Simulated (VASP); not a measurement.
# CaC2 (I4/mmm) in VASP: notebook, part 2 of 2

VASP 6.6.1. Earlier steps stand in the parts before.

### 3 Single point, PBEsol (strain -0.050 along x and y, -0.050 along z)

The input, INCAR:

```
SYSTEM = CaC2
  PREC = Accurate
  ENCUT = 520
  EDIFF = 1E-6
  ISMEAR = 0
  SIGMA = 0.05
  LREAL = .FALSE.
  LASPH = .TRUE.
  NELM = 60
  ALGO = Normal
  ISIF = 2
  LWAVE = .FALSE.
  LCHARG = .TRUE.
  GGA = PS
  LELF = .TRUE.
  LVHAR = .TRUE.
  NBANDS = 16
```

The input, KPOINTS:

```
Automatic mesh
0
G
  10 10 10
  0 0 0
```

The input, POSCAR:

```
CaC2
1.0
   -1.8375836694      1.8375836694      3.0420056804
    1.8375836694     -1.8375836694      3.0420056804
    1.8375836694      1.8375836694     -3.0420056804
Ca C
1 2
Direct
    0.0000000000      0.0000000000      0.0000000000
    0.5978927200      0.5978927200      0.0000000000
    0.4021072800      0.4021072800      0.0000000000
```

Potentials or basis: VASP PAW PBE potentials, release 64 (Ca_sv, C).

Command:

```sh
> cat potpaw_PBE.64/Ca_sv/POTCAR potpaw_PBE.64/C/POTCAR > POTCAR
> mpirun -np 1 vasp_std > vasp.out
```

OUTCAR:

```text
SYSTEM = CaC2
   PREC = Accurate
   ENCUT = 520
   EDIFF = 1E-6
   ISMEAR = 0
   LREAL = .FALSE.
   LASPH = .TRUE.
   NELM = 60
   ISIF = 2
   GGA = PS

 ion  position               nearest neighbor table
   1  0.000  0.000  0.000-   2 2.45   3 2.45
   2  0.598  0.598  0.000-   3 1.19   1 2.45
   3  0.402  0.402  0.000-   2 1.19   1 2.45

  LATTYP: Found a body centered tetragonal cell.
 ALAT       =     3.6751673388
 C/A-ratio  =     1.6554379161

  Lattice vectors:

 A1 = (  -1.8375836694,   1.8375836694,   3.0420056804)
 A2 = (   1.8375836694,  -1.8375836694,   3.0420056804)
 A3 = (   1.8375836694,   1.8375836694,  -3.0420056804)

Analysis of symmetry for initial positions (statically):
=====================================================================
 Subroutine PRICEL returns:
 Original cell was already a primitive cell.

 Routine SETGRP: Setting up the symmetry group for a
 body centered tetragonal supercell.

 Subroutine GETGRP returns: Found 16 space group operations
 (whereof 16 operations were pure point group operations)
 out of a pool of 16 trial point group operations.

The static configuration has the point symmetry D_4h.

Analysis of symmetry for dynamics (positions and initial velocities):
=====================================================================
 Subroutine PRICEL returns:
 Original cell was already a primitive cell.

 Routine SETGRP: Setting up the symmetry group for a
 body centered tetragonal supercell.

 Subroutine GETGRP returns: Found 16 space group operations
 (whereof 16 operations were pure point group operations)
 out of a pool of 16 trial point group operations.

The dynamic configuration has the point symmetry D_4h.

 Subroutine INISYM returns: Found 16 space group operations
 (whereof 16 operations are pure point group operations),
 and found     1 'primitive' translations

[... 117 lines left out ...]
  volume/ion in A,a.u.               =      13.70        92.43
  Fermi-wavevector in a.u.,A,eV,Ry     =   1.243352  2.349595 21.033590  1.545925
  Thomas-Fermi vector in A             =   2.377667
   LORBIT       =      0    0 simple, 1 ext, 2 COOP (PROOUT), +10 PAW based schemes
   GGA     = PS    functional components
   LHFCALC =     F    Hartree Fock is set to
   AEXX    =    0.0000 exact exchange contribution
   IVDW    =     0    specifies the selected vdW correction
   LEPSILON=     F    determine dielectric tensor
   LRPA    =     F    only Hartree local field effects (RPA)
 non-spin polarized calculation
 Gauss-broadening in eV      SIGMA  =   0.05
  energy-cutoff  :      520.00
  volume of cell :       41.09
 maximum number of plane-waves:      1127
 NGX is ok and might be reduce to    30
   NGX = 15   NGY = 15   NGZ = 15

 number of electron      18.0000002 magnetization

 Free energy of the ion-electron system (eV)
  ---------------------------------------------------
  ext. energy  EPLUGINS =         0.00000000
  ---------------------------------------------------
  free energy    TOTEN  =       -20.84733981 eV

  energy without entropy =      -20.84733981  energy(sigma->0) =      -20.84733981

 E-fermi :   2.5510     XC(G=0): -10.2683

 val. band max:        2.3011126882   @ k =  -0.4000  -0.4000   0.4000
 cond. band min:       3.1406181753   @ k =   0.5000   0.5000   0.0000
 fundamental gap:      0.8395054871
 Fermi energy:         2.5510480660

 k-point     1 :       0.0000    0.0000    0.0000
  band No.  band energies     occupation
      1     -35.8890      2.00000
      2     -17.0059      2.00000
      3     -17.0059      2.00000
      4     -16.8749      2.00000
      5     -11.2242      2.00000
      6      -0.8329      2.00000
[... 433 lines left out ...]
      3     -17.1412      2.00000
      4     -16.9542      2.00000
      5     -10.6937      2.00000
      6      -1.5991      2.00000
[... 8 lines left out ...]
     15      11.2124      0.00000
     16      11.6370      0.00000

 [... further k-points ...]

------------------------ aborting loop because EDIFF is reached ----------------------------------------

  FORCE on cell =-STRESS in cart. coord.  units (eV):
  Direction    XX          YY          ZZ          XY          YZ          ZX
  --------------------------------------------------------------------------------------
  -------------------------------------------------------------------------------------
  Total        1.8947622      1.8947622     10.3112044      0.0000000      0.0000000      0.0000000
  in kB       73.8841073     73.8841073    402.0737513      0.0000000      0.0000000      0.0000000
  external PRESSURE =     183.2806553 kB  Pullay stress =       0.0000000 kB

 VOLUME and BASIS-vectors are now :
 -----------------------------------------------------------------------------
  energy-cutoff  :      520.00
  volume of cell :       41.09
      direct lattice vectors                 reciprocal lattice vectors
    -1.837583669  1.837583669  3.042005680     0.000000000  0.272096454  0.164365242
     1.837583669 -1.837583669  3.042005680     0.272096454  0.000000000  0.164365242
     1.837583669  1.837583669 -3.042005680     0.272096454  0.272096454  0.000000000

 POSITION                                       TOTAL-FORCE (eV/Angst)
 -----------------------------------------------------------------------------------
      0.00000      0.00000      0.00000        -0.000000     -0.000000      0.000000
      0.00000      0.00000      3.63759         0.000000      0.000000      6.038563
      0.00000      0.00000      2.44643        -0.000000     -0.000000     -6.038563
 -----------------------------------------------------------------------------------
    total drift:                               -0.000000     -0.000000      0.000000

  FREE ENERGIE OF THE ION-ELECTRON SYSTEM (eV)
  ---------------------------------------------------
  free  energy   TOTEN  =       -20.8473398101 eV

  energy  without entropy=      -20.8473398101  energy(sigma->0) =      -20.84733981
```

OSZICAR:

```text
N       E                     dE             d eps       ncg     rms          rms(c)
DAV:   1     0.119517400208E+03    0.11952E+03   -0.90874E+03  3264   0.109E+03
DAV:   2    -0.181451924092E+02   -0.13766E+03   -0.13143E+03  4152   0.275E+02
DAV:   3    -0.236809691060E+02   -0.55358E+01   -0.55129E+01  4288   0.552E+01
DAV:   4    -0.239086939151E+02   -0.22772E+00   -0.22765E+00  5008   0.949E+00
DAV:   5    -0.239106920955E+02   -0.19982E-02   -0.19981E-02  4176   0.982E-01    0.977E+00
DAV:   6    -0.211036562895E+02    0.28070E+01   -0.53658E+00  3600   0.155E+01    0.468E+00
DAV:   7    -0.208551281918E+02    0.24853E+00   -0.17707E+00  4600   0.721E+00    0.194E+00
DAV:   8    -0.208570198503E+02   -0.18917E-02   -0.25677E-01  4136   0.351E+00    0.516E-01
DAV:   9    -0.208468624705E+02    0.10157E-01   -0.44743E-02  4032   0.140E+00    0.123E-01
DAV:  10    -0.208472840055E+02   -0.42154E-03   -0.35187E-03  4784   0.390E-01    0.715E-02
DAV:  11    -0.208473637531E+02   -0.79748E-04   -0.15295E-04  4920   0.840E-02    0.425E-02
DAV:  12    -0.208473382189E+02    0.25534E-04   -0.14257E-04  4064   0.934E-02    0.838E-03
DAV:  13    -0.208473402556E+02   -0.20367E-05   -0.11898E-05  4024   0.256E-02    0.556E-03
DAV:  14    -0.208473398101E+02    0.44544E-06   -0.51714E-07  2120   0.611E-03
   1 F= -.20847340E+02 E0= -.20847340E+02  d E =-.794000E-15
```

stdout:

```text
POSCAR found type information on POSCAR CaC
 POSCAR found :  2 types and       3 ions
 scaLAPACK will be used
 -----------------------------------------------------------------------------
|                                                                             |
|                                                                             |
|     You enforced a specific xc type in the INCAR file but a different       |
|     I HOPE YOU KNOW WHAT YOU ARE DOING!                                     |
|                                                                             |
 -----------------------------------------------------------------------------

 LDA part: xc-table for (Slater+PW92), standard interpolation
 POSCAR, INCAR and KPOINTS ok, starting setup
 FFT: planning ... GRIDC
 FFT: planning ... GRID_SOFT
 FFT: planning ... GRID
 WAVECAR not read
 entering main loop
```

It took 47 s on 1 thread of Intel Xeon 8481C, shared host; peak memory 0.21 GiB.

Results:

| Item | Value |
| --- | --- |
| Free energy | -20.8473 eV |
| Pressure | 18.3 GPa |
| Largest force | 6.039 eV/Å |
| Band gap on the k mesh | 0.84 eV (least direct gap 2.08 eV) |

Forces in eV/Å, atoms in the order of the input:
```
Ca   0.000  0.000  0.000
C    0.000  0.000  6.039
C    0.000  0.000 -6.039
```

Levels at points of the mesh, in eV from the valence-band top:
```tsv
k point	band 7	band 8	band 9	band 10	band 11	band 12
(0.00, 0.00, 0.00)	-1.82	-1.23	-1.23	3.15	3.15	4.39
(0.50, 0.00, 0.00)	-2.65	-2.31	-0.89	5.21	6.37	6.59
(0.50, 0.50, 0.00)	-2.80	-1.87	-1.24	0.84	6.24	7.15
(0.50, 0.50, 0.50)	-1.92	-1.92	-0.03	3.01	6.82	6.91
```

Caveat: the cell differs from its parent crystal (strain -0.050 along x and y, -0.050 along z); the stress differs along the axes, from 7 to 40 GPa; the PAW data sets were made with another functional, which shifts forces and pressure a little.
